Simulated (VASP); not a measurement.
# GaAsO4 (P3_121) in VASP: electric field gradients with r2SCAN

Aim: the electric field gradients of GaAsO4 with r2SCAN.

Program: VASP 6.6.1. These are calculated values, not measurements. Logs are shortened: lines on timing, memory, paths and dates and some standing lists are left out, and cuts for length are marked.

### Step 1. The cell of the first run

It takes space group P3_121 (No. 152, trigonal). The conventional cell has a = 5.017 Å, b = 5.017 Å, c = 11.401 Å, α = 90.00°, β = 90.00°, γ = 120.00°. Within 2.4 Å of Ga (site symmetry 2) lie 4 O at 1.85 to 1.86 Å. As (site symmetry 2) has 4 O at 1.70 to 1.71 Å within 2.3 Å. Within 2.3 Å of O (site symmetry 1) lie 1 As at 1.71 Å and 1 Ga at 1.85 Å. Within 2.3 Å of O (site symmetry 1) lie 1 As at 1.70 Å and 1 Ga at 1.86 Å.

### Step 2. Electric field gradients, r2SCAN

File POSCAR:

```
GaAsO4
1.0
    5.0170000000      0.0000000000      0.0000000000
   -2.5085000000      4.3448494508      0.0000000000
    0.0000000000      0.0000000000     11.4010000000
Ga As O
3 3 12
Direct
    0.4480750003      0.0000000000      0.3333333333
    0.0000000000      0.4480750003      0.6666666667
    0.5519249997      0.5519249997      0.0000000000
    0.4467664188      0.0000000000      0.8333333333
    0.0000000000      0.4467664188      0.1666666667
    0.5532335812      0.5532335812      0.5000000000
    0.3932564120      0.3211542939      0.3808185236
    0.6788457061      0.0721021181      0.7141518569
    0.9278978819      0.6067435880      0.0474851902
    0.3211542939      0.3932564120      0.6191814764
    0.0721021181      0.6788457061      0.2858481431
    0.6067435880      0.9278978819      0.9525148098
    0.3925280661      0.2985529581      0.8698254305
    0.7014470419      0.0939751080      0.2031587638
    0.9060248920      0.6074719339      0.5364920971
    0.2985529581      0.3925280661      0.1301745695
    0.0939751080      0.7014470419      0.7968412362
    0.6074719339      0.9060248920      0.4635079029
```

File INCAR.step1:

```
  PREC = Accurate
  ENCUT = 520
  ISMEAR = -1
  SIGMA = 0.02
  LREAL = Auto
  LASPH = True
  NELM = 100
  NBANDS = 78
  GGA = PE
  ALGO = Normal
  EDIFF = 1E-4
  LWAVE = True
  LCHARG = False
```

File INCAR.step2:

```
  PREC = Accurate
  ENCUT = 520
  EDIFF = 1E-8
  ISMEAR = -1
  SIGMA = 0.02
  LREAL = Auto
  LASPH = True
  NELM = 100
  ALGO = Normal
  ISIF = 2
  LWAVE = False
  LCHARG = False
  METAGGA = R2SCAN
  LMIXTAU = True
  LEFG = True
  NBANDS = 78
  ISTART = 1
```

File KPOINTS:

```
regular mesh
0
Gamma
  5 5 2
```

Potentials or basis: VASP PAW PBE potentials, release 64 (Ga_d, As, O).

Launch:

```
> cat potpaw_PBE.64/Ga_d/POTCAR potpaw_PBE.64/As/POTCAR potpaw_PBE.64/O/POTCAR > POTCAR
> cp INCAR.step1 INCAR
> mpirun -np 1 vasp_std > vasp.out
> cp INCAR.step2 INCAR
> mpirun -np 1 vasp_std > vasp.out
```

OUTCAR:

```text
PREC = Accurate
   ENCUT = 520
   EDIFF = 1E-8
   ISMEAR = -1
   LREAL = Auto
   LASPH = True
   NELM = 100
   ISIF = 2
   METAGGA = R2SCAN
   ISTART = 1

 ion  position               nearest neighbor table
   1  0.448  0.000  0.333-  11 1.85   7 1.85  14 1.86  18 1.86
   2  0.000  0.448  0.667-   8 1.85  10 1.85  17 1.86  15 1.86
   3  0.552  0.552  0.000-   9 1.85  12 1.85  16 1.86  13 1.86
   4  0.447  0.000  0.833-  17 1.70  13 1.70   8 1.71  12 1.71
   5  0.000  0.447  0.167-  14 1.70  16 1.70  11 1.71   9 1.71
   6  0.553  0.553  0.500-  15 1.70  18 1.70  10 1.71   7 1.71
   7  0.393  0.321  0.381-   6 1.71   1 1.85
   8  0.679  0.072  0.714-   4 1.71   2 1.85
   9  0.928  0.607  0.047-   5 1.71   3 1.85
  10  0.321  0.393  0.619-   6 1.71   2 1.85
  11  0.072  0.679  0.286-   5 1.71   1 1.85
  12  0.607  0.928  0.953-   4 1.71   3 1.85
  13  0.393  0.299  0.870-   4 1.70   3 1.86
  14  0.701  0.094  0.203-   5 1.70   1 1.86
  15  0.906  0.607  0.536-   6 1.70   2 1.86
  16  0.299  0.393  0.130-   5 1.70   3 1.86
  17  0.094  0.701  0.797-   4 1.70   2 1.86
  18  0.607  0.906  0.464-   6 1.70   1 1.86

  LATTYP: Found a hexagonal cell.
 ALAT       =     5.0170000000
 C/A-ratio  =     2.2724735898

  Lattice vectors:

 A1 = (   5.0170000000,   0.0000000000,   0.0000000000)
 A2 = (  -2.5085000000,   4.3448494508,   0.0000000000)
 A3 = (   0.0000000000,   0.0000000000,  11.4010000000)

Analysis of symmetry for initial positions (statically):
=====================================================================
 Subroutine PRICEL returns:
 Original cell was already a primitive cell.

 Routine SETGRP: Setting up the symmetry group for a
 hexagonal supercell.

 Subroutine GETGRP returns: Found  6 space group operations
 (whereof  2 operations were pure point group operations)
 out of a pool of 24 trial point group operations.

The static configuration has the point symmetry C_2 .
 The point group associated with its full space group is D_3 .

Analysis of symmetry for dynamics (positions and initial velocities):
=====================================================================
 Subroutine PRICEL returns:
 Original cell was already a primitive cell.

 Routine SETGRP: Setting up the symmetry group for a
 hexagonal supercell.

 Subroutine GETGRP returns: Found  6 space group operations
 (whereof  2 operations were pure point group operations)
 out of a pool of 24 trial point group operations.

The dynamic configuration has the point symmetry C_2 .
 The point group associated with its full space group is D_3 .

 Subroutine INISYM returns: Found  6 space group operations
 (whereof  2 operations are pure point group operations),
 and found     1 'primitive' translations

----------------------------------------------------------------------------------------

                                     Primitive cell

  volume of cell :     248.5202

  direct lattice vectors                    reciprocal lattice vectors
     5.017000000  0.000000000  0.000000000     0.199322304  0.115078786  0.000000000
    -2.508500000  4.344849451  0.000000000     0.000000000  0.230157572  0.000000000
     0.000000000  0.000000000 11.401000000     0.000000000  0.000000000  0.087711604

  length of vectors
     5.017000000  5.017000000 11.401000000     0.230157572  0.230157572  0.087711604

  position of ions in fractional coordinates (direct lattice)
     0.448075000  0.000000000  0.333333333
     0.000000000  0.448075000  0.666666667
     0.551925000  0.551925000  0.000000000
     0.446766419  0.000000000  0.833333333
     0.000000000  0.446766419  0.166666667
     0.553233581  0.553233581  0.500000000
[... 10 lines left out ...]
     0.093975108  0.701447042  0.796841236
     0.607471934  0.906024892  0.463507903

  ion indices of the primitive-cell ions
   primitive index   ion index
                 1           1
                 2           2
                 3           3
                 4           4
                 5           5
                 6           6
[... 10 lines left out ...]
                17          17
                18          18

[... 39 lines left out ...]
   number of dos      NEDOS =    301   number of ions     NIONS =     18
   total plane-waves  NPLWV = 144000
   dimension x,y,z NGX =    40 NGY =   40 NGZ =   90
   dimension x,y,z NGXF=    80 NGYF=   80 NGZF=  180
   ions per type =               3   3  12
   NGX,Y,Z   is equivalent  to a cutoff of  13.25, 13.25, 13.12 a.u.
   NGXF,Y,Z  is equivalent  to a cutoff of  26.51, 26.51, 26.25 a.u.
 SYSTEM =  unknown system
   PREC   = accura    normal or accurate (medium, high low for compatibility)
   ISTART =      1    job   : 0-new  1-cont  2-samecut
   ICHARG =      0    charge: 1-file 2-atom 10-const
   ISPIN  =      1    spin polarized calculation?
   LNONCOLLINEAR =      F non collinear calculations
   LSORBIT =      F    spin-orbit coupling
   LASPH  =      T    aspherical Exc in radial PAW
   ENCUT  =  520.0 eV  38.22 Ry    6.18 a.u.   9.33  9.33 21.20*2*pi/ulx,y,z
   NELM   =    100;   NELMIN=  2; NELMDL=  0     # of ELM steps
   EDIFF  = 0.1E-07   stopping-criterion for ELM
   LREAL  =      T    real-space projection
   EDIFFG = 0.1E-06   stopping-criterion for IOM
   NSW    =      0    number of steps for IOM
   IBRION =     -1    ionic relax: 0-MD 1-quasi-New 2-CG
   NFREE  =      0    steps in history (QN), initial steepest desc. (CG)
   ISIF   =      2    stress and relaxation
   ISYM   =      2    0-nonsym 1-usesym 2-fastsym
   POTIM  = 0.5000    time-step for ionic-motion
   TEBEG  =    0.0;   TEEND  =   0.0 temperature during run
   PSTRESS=    0.0 pullay stress
   NELECT =     126.0000    total number of electrons
   NUPDOWN=      -1.0000    fix difference up-down
   EMIN   =  10.00;   EMAX   =-10.00  energy-range for DOS
   EFERMI =   0.00;   METHOD = LEGACY
   ISMEAR =    -1;   SIGMA  =   0.02  broadening in eV -4-tet -1-fermi 0-gaus
   EFERMI_NEDOS =   21; number of points for ismear=-14 and -15
   IALGO  =     38    algorithm
   IMIX   =      4    mixing-type and parameters
     AMIX     =   0.40;   BMIX     =  1.00
     AMIX_MAG =   1.60;   BMIX_MAG =  1.00
  volume/ion in A,a.u.               =      13.81        93.17
  Fermi-wavevector in a.u.,A,eV,Ry     =   1.305402  2.466853 23.185355  1.704076
  Thomas-Fermi vector in A             =   2.436274
   LORBIT       =      0    0 simple, 1 ext, 2 COOP (PROOUT), +10 PAW based schemes
   METAGGA = R2SCAN    functional components
   LHFCALC =     F    Hartree Fock is set to
   AEXX    =    0.0000 exact exchange contribution
   IVDW    =     0    specifies the selected vdW correction
   LEPSILON=     F    determine dielectric tensor
   LRPA    =     F    only Hartree local field effects (RPA)
 non-spin polarized calculation
  energy-cutoff  :      520.00
  volume of cell :      248.52
 maximum number of plane-waves:      6714
 NGX is ok and might be reduce to    40
   NGX = 19   NGY = 19   NGZ = 43

 number of electron     125.9999983 magnetization

 Free energy of the ion-electron system (eV)
  ---------------------------------------------------
  ext. energy  EPLUGINS =         0.00000000
  ---------------------------------------------------
  free energy    TOTEN  =      -179.55069645 eV

  energy without entropy =     -179.55069645  energy(sigma->0) =     -179.55069645

 E-fermi :   0.3007     XC(G=0): -10.0939

 val. band max:       -0.2001021241   @ k =   0.4000   0.2000   0.0000
 cond. band min:       3.6268157444   @ k =   0.0000   0.0000   0.0000
 fundamental gap:      3.8269178685
 Fermi energy:         0.3007173887

 k-point     1 :       0.0000    0.0000    0.0000
  band No.  band energies     occupation
      1     -20.4048      2.00000
      2     -20.1639      2.00000
      3     -20.1639      2.00000
      4     -18.4271      2.00000
      5     -18.4271      2.00000
      6     -18.2186      2.00000
[... 769 lines left out ...]
     74       9.5242      0.00000
     75       9.5816      0.00000
 [bands above 75 left out]

------------------------ aborting loop because EDIFF is reached ----------------------------------------

  FORCE on cell =-STRESS in cart. coord.  units (eV):
  Direction    XX          YY          ZZ          XY          YZ          ZX
  --------------------------------------------------------------------------------------
  -------------------------------------------------------------------------------------
  Total       -4.3065330     -4.3065330     -3.2960742     -0.0000000      0.0000000      0.0000000
  in kB      -27.7636511    -27.7636511    -21.2493566     -0.0000000      0.0000000      0.0000000
  external PRESSURE =     -25.5922196 kB  Pullay stress =       0.0000000 kB

 VOLUME and BASIS-vectors are now :
 -----------------------------------------------------------------------------
  energy-cutoff  :      520.00
  volume of cell :      248.52
      direct lattice vectors                 reciprocal lattice vectors
     5.017000000  0.000000000  0.000000000     0.199322304  0.115078786  0.000000000
    -2.508500000  4.344849451  0.000000000     0.000000000  0.230157572  0.000000000
     0.000000000  0.000000000 11.401000000     0.000000000  0.000000000  0.087711604

 POSITION                                       TOTAL-FORCE (eV/Angst)
 -----------------------------------------------------------------------------------
      2.24799      0.00000      3.80033        -0.040463     -0.000000     -0.000000
     -1.12400      1.94682      7.60067         0.020231     -0.035042     -0.000000
      1.38450      2.39803      0.00000         0.020231      0.035042     -0.000000
      2.24143      0.00000      9.50083        -0.047710     -0.000000     -0.000000
     -1.12071      1.94113      1.90017         0.023855     -0.041318     -0.000000
      1.38779      2.40372      5.70050         0.023855      0.041318     -0.000000
[... 10 lines left out ...]
     -1.28811      3.04768      9.08479         0.278938      0.138535     -0.101682
      0.77492      3.93654      5.28445        -0.019495     -0.310835     -0.101682
 -----------------------------------------------------------------------------------
    total drift:                                0.000288      0.000499      0.000002

  FREE ENERGIE OF THE ION-ELECTRON SYSTEM (eV)
  ---------------------------------------------------
  free  energy   TOTEN  =      -179.5506964497 eV

  energy  without entropy=     -179.5506964497  energy(sigma->0) =     -179.55069645

 Electric field gradients (V/A^2)
---------------------------------------------------------------------
 ion       V_xx      V_yy      V_zz      V_xy      V_xz      V_yz
---------------------------------------------------------------------
   1      14.180    -0.789   -13.391    -0.004     0.000    -7.871
   2       2.956    10.435   -13.391    -6.484     6.817     3.936
   3       2.956    10.435   -13.392     6.477    -6.817     3.936
   4       6.116    -2.705    -3.410     0.000     0.000    -6.190
   5      -0.500     3.911    -3.410    -3.819     5.361     3.095
   6      -0.500     3.910    -3.410     3.820    -5.361     3.095
[... 10 lines left out ...]
  17     -13.671    39.803   -26.132    92.133    16.236    77.798
  18     -53.355    79.486   -26.131   -69.221    59.257   -52.960
---------------------------------------------------------------------

 Electric field gradients after diagonalization (V/A^2)
 (convention: |V_zz| > |V_xx| > |V_yy|)
----------------------------------------------------------------------
 ion       V_xx      V_yy      V_zz     asymmetry (V_yy - V_xx)/ V_zz
----------------------------------------------------------------------
   1      14.180     2.992   -17.173       0.651
   2      14.180     2.992   -17.173       0.651
   3      14.175     2.997   -17.172       0.651
   4       6.116     3.143    -9.258       0.321
   5       6.116     3.143    -9.258       0.321
   6       6.116     3.142    -9.258       0.321
[... 10 lines left out ...]
  17    -104.083   -36.877   140.960       0.477
  18    -104.084   -36.876   140.960       0.477
----------------------------------------------------------------------

           NMR quadrupolar parameters

 Cq : quadrupolar parameter    Cq=e*Q*V_zz/h
 eta: asymmetry parameters     (V_yy - V_xx)/ V_zz
 Q  : nuclear electric quadrupole moment in mb (millibarn)
----------------------------------------------------------------------
 ion       Cq(MHz)       eta       Q (mb)
----------------------------------------------------------------------
   1      -0.042       0.651       1.000
   2      -0.042       0.651       1.000
   3      -0.042       0.651       1.000
   4      -0.022       0.321       1.000
   5      -0.022       0.321       1.000
   6      -0.022       0.321       1.000
[... 10 lines left out ...]
  17       0.341       0.477       1.000
  18       0.341       0.477       1.000
----------------------------------------------------------------------
```

It took 30 min on 1 thread of Intel Xeon Platinum 8259CL at 2.50GHz (Skylake/Cascade Lake), shared host; peak memory 0.47 GiB.

Results:

- Free energy: -179.5507 eV
- Pressure: -2.6 GPa
- Largest force: 0.350 eV/Å
- Band gap on the k mesh: 3.83 eV (least direct gap 3.88 eV)
- Largest electric field gradient by atom: Ga -17.2; As -9.3; O +140.2, +141.0 (each value once) V/Å²

Forces in eV/Å, atoms in the order of the input:
```
Ga  -0.040  0.000  0.000
Ga   0.020 -0.035  0.000
Ga   0.020  0.035  0.000
As  -0.048  0.000  0.000
As   0.024 -0.041  0.000
As   0.024  0.041  0.000
O    0.207  0.082  0.269
O   -0.175  0.138  0.269
O   -0.032 -0.221  0.269
O   -0.032  0.221 -0.269
O    0.207 -0.082 -0.269
O   -0.175 -0.138 -0.269
O    0.279 -0.139  0.102
O   -0.019  0.311  0.102
O   -0.259 -0.172  0.102
O   -0.259  0.172 -0.102
O    0.279  0.139 -0.102
O   -0.019 -0.311 -0.102
```

Levels at points of the mesh, in eV from the valence-band top:
```csv
k point,band 60,band 61,band 62,band 63,band 64,band 65,band 66,band 67
"(0.00, 0.00, 0.00)",-0.38,-0.17,-0.06,-0.06,3.83,5.69,5.69,7.94
"(0.00, 0.00, 0.50)",-0.19,-0.14,-0.14,-0.11,4.46,4.46,6.51,7.40
```

Electric field gradients, principal values (V/Å²):
| atom | least | middle | greatest (by size) |
| --- | --- | --- | --- |
| 1 Ga | 2.992 | 14.180 | -17.173 |
| 2 Ga | 2.992 | 14.180 | -17.173 |
| 3 Ga | 2.997 | 14.175 | -17.172 |
| 4 As | 3.143 | 6.116 | -9.258 |
| 5 As | 3.143 | 6.116 | -9.258 |
| 6 As | 3.142 | 6.116 | -9.258 |
| 7 O | -31.114 | -109.087 | 140.201 |
| 8 O | -31.114 | -109.088 | 140.201 |
| 9 O | -31.114 | -109.087 | 140.201 |
| 10 O | -31.114 | -109.087 | 140.201 |
| 11 O | -31.114 | -109.088 | 140.201 |
| 12 O | -31.114 | -109.087 | 140.201 |
| 13 O | -36.877 | -104.083 | 140.960 |
| 14 O | -36.877 | -104.083 | 140.960 |
| 15 O | -36.876 | -104.084 | 140.960 |
| 16 O | -36.877 | -104.083 | 140.960 |
| 17 O | -36.877 | -104.083 | 140.960 |
| 18 O | -36.876 | -104.084 | 140.960 |

Caveat: without QUAD_EFG the Cq values of the log hold for a quadrupole moment of 1 mb, not for the nuclei; the PAW data sets were made with another functional, which shifts forces and pressure a little; an odd mesh through Γ misses points on the zone boundary, where band edges can lie.
